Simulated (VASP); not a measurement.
# TiO2 (P1) in VASP: a series of runs, part 2 of 2

VASP 6.6.1.

### 3 Single point, LDA+U

INCAR reads:

```
SYSTEM = TiO2
PREC     = Accurate       ! precision mode
ENCUT    = 520            ! plane-wave cutoff, eV
EDIFF    = 1E-6           ! SCF threshold, eV
ISMEAR   = 0              ! smearing method
SIGMA    = 0.01           ! smearing width, eV
LREAL    = .False.        ! projectors in reciprocal space
LASPH    = .True.         ! aspherical terms in the spheres
NELM     = 150            ! most SCF steps
ALGO     = Normal         ! electronic algorithm
ISIF     = 2              ! what is computed and relaxed
LWAVE    = .False.        ! write WAVECAR
LCHARG   = .True.         ! write CHGCAR
LMAXMIX  = 4              ! l up to which the mixer works
LDAU     = .True.         ! DFT+U
LDAUTYPE = 2            
LDAUL    = 2 -1           ! shell
LDAUU    = 4 0            ! U, eV
LDAUJ    = 0 0          
LDAUPRINT= 1            
GGA      = CA             ! functional
LELF     = .True.         ! ELF
LVHAR    = .True.       
NBANDS   = 46             ! bands
LUSENCCL = .False.
```

KPOINTS reads:

```
Automatic mesh
0
Gamma
  4 4 2
  0 0 0
```

POSCAR reads:

```
TiO2
1.0
    2.9682645463      0.0000000000      0.0000000000
    0.0002080834      4.7076067549      0.0000000000
    1.4835696211      0.2423534620      7.0834647979
Ti O
3 6
Direct
    0.6617081400      0.5204743600      0.6844963600
    0.3446402100      0.4802596500      0.3169598700
    0.0033718700      0.0003888100      0.0007031900
    0.5680256700      0.8153000600      0.8728271800
    0.2294071500      0.7030072800      0.5495147300
    0.9064972100      0.6918369900      0.1951715700
    0.1012362400      0.3089534200      0.8062432200
    0.7779263400      0.2977287500      0.4518780700
    0.4400381600      0.1854376900      0.1285388000
```

Potentials or basis: VASP PAW LDA potentials, release 64 (Ti_sv, O).

Run with:

```
> cat potpaw_LDA.64/Ti_sv/POTCAR potpaw_LDA.64/O/POTCAR > POTCAR
> mpirun -np 1 vasp_std > vasp.out
```

OUTCAR:

```text
SYSTEM = TiO2
   PREC = Accurate
   ENCUT = 520
   EDIFF = 1E-6
   ISMEAR = 0
   LREAL = .False.
   LASPH = .True.
   NELM = 150
   ISIF = 2
   GGA = CA

 ion  position               nearest neighbor table
   1  0.662  0.520  0.684-   5 1.95   5 1.95   4 1.96   7 1.97   7 1.97   8 1.98
   2  0.345  0.480  0.317-   8 1.95   8 1.95   9 1.96   6 1.97   6 1.97   5 1.98
   3  0.003  0.000  0.001-   4 1.96   9 1.96   9 1.96   4 1.96   6 1.97   7 1.97
   4  0.568  0.815  0.873-   3 1.96   1 1.96   3 1.96
   5  0.229  0.703  0.550-   1 1.95   1 1.95   2 1.98
   6  0.906  0.692  0.195-   2 1.97   3 1.97   2 1.97
   7  0.101  0.309  0.806-   3 1.97   1 1.97   1 1.97
   8  0.778  0.298  0.452-   2 1.95   2 1.95   1 1.98
   9  0.440  0.185  0.129-   3 1.96   2 1.96   3 1.96

  LATTYP: Found a triclinic cell.
 ALAT       =     7.2412145089
 B/A-ratio  =     0.4099125282
 C/A-ratio  =     0.6501128718
 COS(alpha) =     0.0000442015
 COS(beta)  =     0.0334776766
 COS(gamma) =     0.2048785627

  Lattice vectors:

 A1 = (   1.4835696211,   0.2423534620,   7.0834647979)
 A2 = (   2.9682645463,   0.0000000000,   0.0000000000)
 A3 = (   0.0002080834,   4.7076067549,   0.0000000000)

Analysis of symmetry for initial positions (statically):
=====================================================================
 Subroutine PRICEL returns:
 Original cell was already a primitive cell.

 Routine SETGRP: Setting up the symmetry group for a
 triclinic supercell.

 Subroutine GETGRP returns: Found  1 space group operations
 (whereof  1 operations were pure point group operations)
 out of a pool of  2 trial point group operations.

The static configuration has the point symmetry C_1 .

[... 258 lines left out ...]
  o =  0.2555  v = -0.0000 -0.0000 -0.0000 -0.0000 -0.0000 -0.0038  0.8346 -0.2607 -0.0034  0.4852      0.0000  0.0000  0.0000  0.0000  0.0000  0.0000 -0.0000  0.0000  0.0000 -0.0000
  o =  0.2555  v = -0.0038  0.8346 -0.2607 -0.0034  0.4852 -0.0000 -0.0000 -0.0000 -0.0000 -0.0000      0.0000 -0.0000  0.0000  0.0000 -0.0000  0.0000  0.0000  0.0000  0.0000  0.0000
  o =  0.2670  v =  0.0000  0.0000  0.0000  0.0000  0.0000 -0.7038 -0.0043  0.0014 -0.7104 -0.0023      0.0000  0.0000  0.0000  0.0000  0.0000  0.0000  0.0000  0.0000  0.0000  0.0000
  o =  0.2670  v = -0.7038 -0.0043  0.0014 -0.7104 -0.0023  0.0000  0.0000  0.0000  0.0000  0.0000      0.0000  0.0000  0.0000  0.0000  0.0000  0.0000  0.0000  0.0000  0.0000  0.0000

 number of electron      71.9999996 magnetization

 Free energy of the ion-electron system (eV)
  ---------------------------------------------------
  ext. energy  EPLUGINS =         0.00000000
  ---------------------------------------------------
  free energy    TOTEN  =       -79.56647450 eV

  energy without entropy =      -79.56647450  energy(sigma->0) =      -79.56647450

 E-fermi :   3.9458     XC(G=0): -11.5950

 val. band max:        3.8066193524   @ k =   0.0000   0.0000   0.0000
 cond. band min:       6.5548078559   @ k =   0.0000   0.0000   0.0000
 fundamental gap:      2.7481885035
 Fermi energy:         3.9457943311

 k-point     1 :       0.0000    0.0000    0.0000
  band No.  band energies     occupation
      1     -53.1595      2.00000
      2     -52.9988      2.00000
      3     -52.9642      2.00000
      4     -29.7914      2.00000
      5     -29.7672      2.00000
      6     -29.7215      2.00000
[... 969 lines left out ...]
     45       8.1631      0.00000
     46       9.2877      0.00000

------------------------ aborting loop because EDIFF is reached ----------------------------------------

  FORCE on cell =-STRESS in cart. coord.  units (eV):
  Direction    XX          YY          ZZ          XY          YZ          ZX
  --------------------------------------------------------------------------------------
  -------------------------------------------------------------------------------------
  Total        0.6687289     -0.7277539     -0.3559803     -0.0124936      0.0721404      0.0052523
  in kB       10.8246067    -11.7800359     -5.7621955     -0.2022324      1.1677247      0.0850174
  external PRESSURE =      -2.2392083 kB  Pullay stress =       0.0000000 kB

 VOLUME and BASIS-vectors are now :
 -----------------------------------------------------------------------------
  energy-cutoff  :      520.00
  volume of cell :       98.98
      direct lattice vectors                 reciprocal lattice vectors
     2.968264546  0.000000000  0.000000000     0.336897195 -0.000014891 -0.070559655
     0.000208083  4.707606755  0.000000000     0.000000000  0.212422161 -0.007267806
     1.483569621  0.242353462  7.083464798     0.000000000  0.000000000  0.141173850

 POSITION                                       TOTAL-FORCE (eV/Angst)
 -----------------------------------------------------------------------------------
      2.97973      2.61608      4.84861         0.005858     -0.046763      0.076267
      1.49332      2.33769      2.24517         0.020659      0.050027     -0.082618
      0.01105      0.00200      0.00498         0.012863     -0.002307      0.001589
      2.98112      4.04964      6.18264        -0.011718      0.014742      0.037335
      1.49633      3.44266      3.89247        -0.007818     -0.007791     -0.024529
      2.98042      3.30420      1.38249        -0.009074     -0.028622      0.009407
      1.49668      1.64983      5.71100        -0.005265      0.026262     -0.009033
      2.97955      1.51110      3.20086         0.000960      0.006735      0.026928
      1.49688      0.90412      0.91050        -0.006465     -0.012283     -0.035346
 -----------------------------------------------------------------------------------
    total drift:                                0.000646     -0.000243      0.000185

  FREE ENERGIE OF THE ION-ELECTRON SYSTEM (eV)
  ---------------------------------------------------
  free  energy   TOTEN  =       -79.5664744987 eV

  energy  without entropy=      -79.5664744987  energy(sigma->0) =      -79.56647450
```

It took 1.9 min on 1 × NVIDIA H100 80GB with 1 thread of AMD EPYC 7R13 (Zen 3), shared host; peak memory 1.2 GiB.

What came out:

```yaml
Free_energy: -79.5665 eV
Pressure: -0.2 GPa
Largest_force: 0.099 eV/Å
Band_gap_on_the_k_mesh: 2.75 eV, direct
```

Forces in eV/Å, atoms in the order of the input:
```
Ti   0.006 -0.047  0.076
Ti   0.021  0.050 -0.083
Ti   0.013 -0.002  0.002
O   -0.012  0.015  0.037
O   -0.008 -0.008 -0.025
O   -0.009 -0.029  0.009
O   -0.005  0.026 -0.009
O    0.001  0.007  0.027
O   -0.006 -0.012 -0.035
```

Eigenvalues of the final occupation matrices:
```
    site  spin  trace               eigenvalues
site 1 d     1   0.83  0.09 0.10 0.10 0.26 0.27
site 1 d     2   0.83  0.09 0.10 0.10 0.26 0.27
site 2 d     1   0.83  0.09 0.10 0.10 0.26 0.27
site 2 d     2   0.83  0.09 0.10 0.10 0.26 0.27
site 3 d     1   0.81  0.08 0.10 0.10 0.26 0.27
site 3 d     2   0.81  0.08 0.10 0.10 0.26 0.27
```

Caveat: the k points lie up to 0.54 Å⁻¹ apart. A k mesh can miss the band edges.

### 4 Single point, LDA+U

INCAR reads:

```
  PREC = Accurate
  ENCUT = 520
  EDIFF = 1E-7
  ISMEAR = 0
  SIGMA = 0.01
  LREAL = F
  LASPH = T
  NELM = 150
  ALGO = Normal
  ISIF = 2
  LWAVE = F
  LCHARG = F
  LMAXMIX = 4
  LDAU = T
  LDAUTYPE = 2
  LDAUL = 2 -1
  LDAUU = 8 0
  LDAUJ = 0 0
  LDAUPRINT = 1
  GGA = CA
  NBANDS = 46
  LUSENCCL = F
```

KPOINTS reads:

```
regular mesh
0
Gamma
  4 4 2
```

POSCAR is that of step 3.

Run with:

```
> cat potpaw_LDA.64/Ti_sv/POTCAR potpaw_LDA.64/O/POTCAR > POTCAR
> mpirun -np 1 vasp_std > vasp.out
```

It took 1.9 min on 1 × NVIDIA H100 80GB with 1 thread of AMD EPYC 7R13 (Zen 3), shared host; peak memory 1.2 GiB.

It converged, with:

```
Free energy            : -72.0399 eV
Pressure               : 7.4 GPa
Largest force          : 0.442 eV/Å
Band gap on the k mesh : 3.30 eV, indirect (least direct gap 3.39 eV)
```

Forces in eV/Å, atoms in the order of the input:
```
Ti   0.011 -0.137  0.333
Ti   0.039  0.140 -0.342
Ti   0.027 -0.003  0.001
O   -0.019 -0.035  0.012
O   -0.011  0.421 -0.129
O   -0.018 -0.020 -0.012
O   -0.009  0.017  0.013
O   -0.007 -0.422  0.133
O   -0.013  0.039 -0.009
```

Stress tensor (GPa, compression positive):
```
11.38 -0.02  0.01
-0.02  4.16  0.49
 0.01  0.49  6.64
```

Levels at points of the mesh, in eV from the valence-band top:
```
           k point  band 33  band 34  band 35  band 36  band 37  band 38  band 39  band 40
(0.00, 0.00, 0.00)    -0.55    -0.42    -0.29     0.00     3.39     3.80     3.83     3.88
(0.50, 0.00, 0.00)    -1.47    -1.32    -1.16    -1.04     3.63     3.70     4.30     4.56
(0.00, 0.50, 0.00)    -1.15    -0.95    -0.84    -0.78     3.30     3.65     3.86     4.12
(0.50, 0.50, 0.00)    -1.16    -0.77    -0.70    -0.58     3.49     3.65     4.07     4.54
(0.00, 0.00, 0.50)    -0.92    -0.77    -0.32    -0.08     3.40     3.66     3.89     4.08
(0.50, 0.00, 0.50)    -1.47    -1.32    -1.16    -1.04     3.63     3.70     4.30     4.56
(0.00, 0.50, 0.50)    -0.87    -0.84    -0.83    -0.29     3.40     3.57     3.84     3.87
(0.50, 0.50, 0.50)    -1.16    -0.77    -0.70    -0.58     3.49     3.65     4.07     4.55
```

Eigenvalues of the final occupation matrices:
```csv
site,spin,trace,eigenvalues
site 1 d,1,0.76,0.08 0.08 0.09 0.25 0.27
site 1 d,2,0.76,0.08 0.08 0.09 0.25 0.27
site 2 d,1,0.76,0.08 0.08 0.09 0.25 0.27
site 2 d,2,0.76,0.08 0.08 0.09 0.25 0.27
site 3 d,1,0.74,0.07 0.08 0.08 0.25 0.26
site 3 d,2,0.74,0.07 0.08 0.08 0.25 0.26
```

Caveat: the k points lie up to 0.54 Å⁻¹ apart.

### 5 The runs side by side

| level | U | k mesh | gap on the mesh (eV) | pressure (GPa) | largest force (eV/Å) |
| --- | --- | --- | --- | --- | --- |
| LDA | - | 4 × 2 × 2 | 2.21 | -7.5 | 0.42 |
| LDA+U | Ti d U = 4.0 eV | 4 × 4 × 2 | 2.75 | -0.2 | 0.10 |
| LDA+U | Ti d U = 8.0 eV | 4 × 4 × 2 | 3.30 | 7.4 | 0.44 |

Alike in all rows: task single point; potentials or basis VASP PAW LDA potentials, release 64 (Ti_sv, O); no spin polarisation; cell as given; cutoff (eV) 520; smearing gaussian 0.01 eV.

Caveats: all runs use coarse meshes.

Total energies depend on the potentials used, so only differences within one code and one set of settings carry meaning.
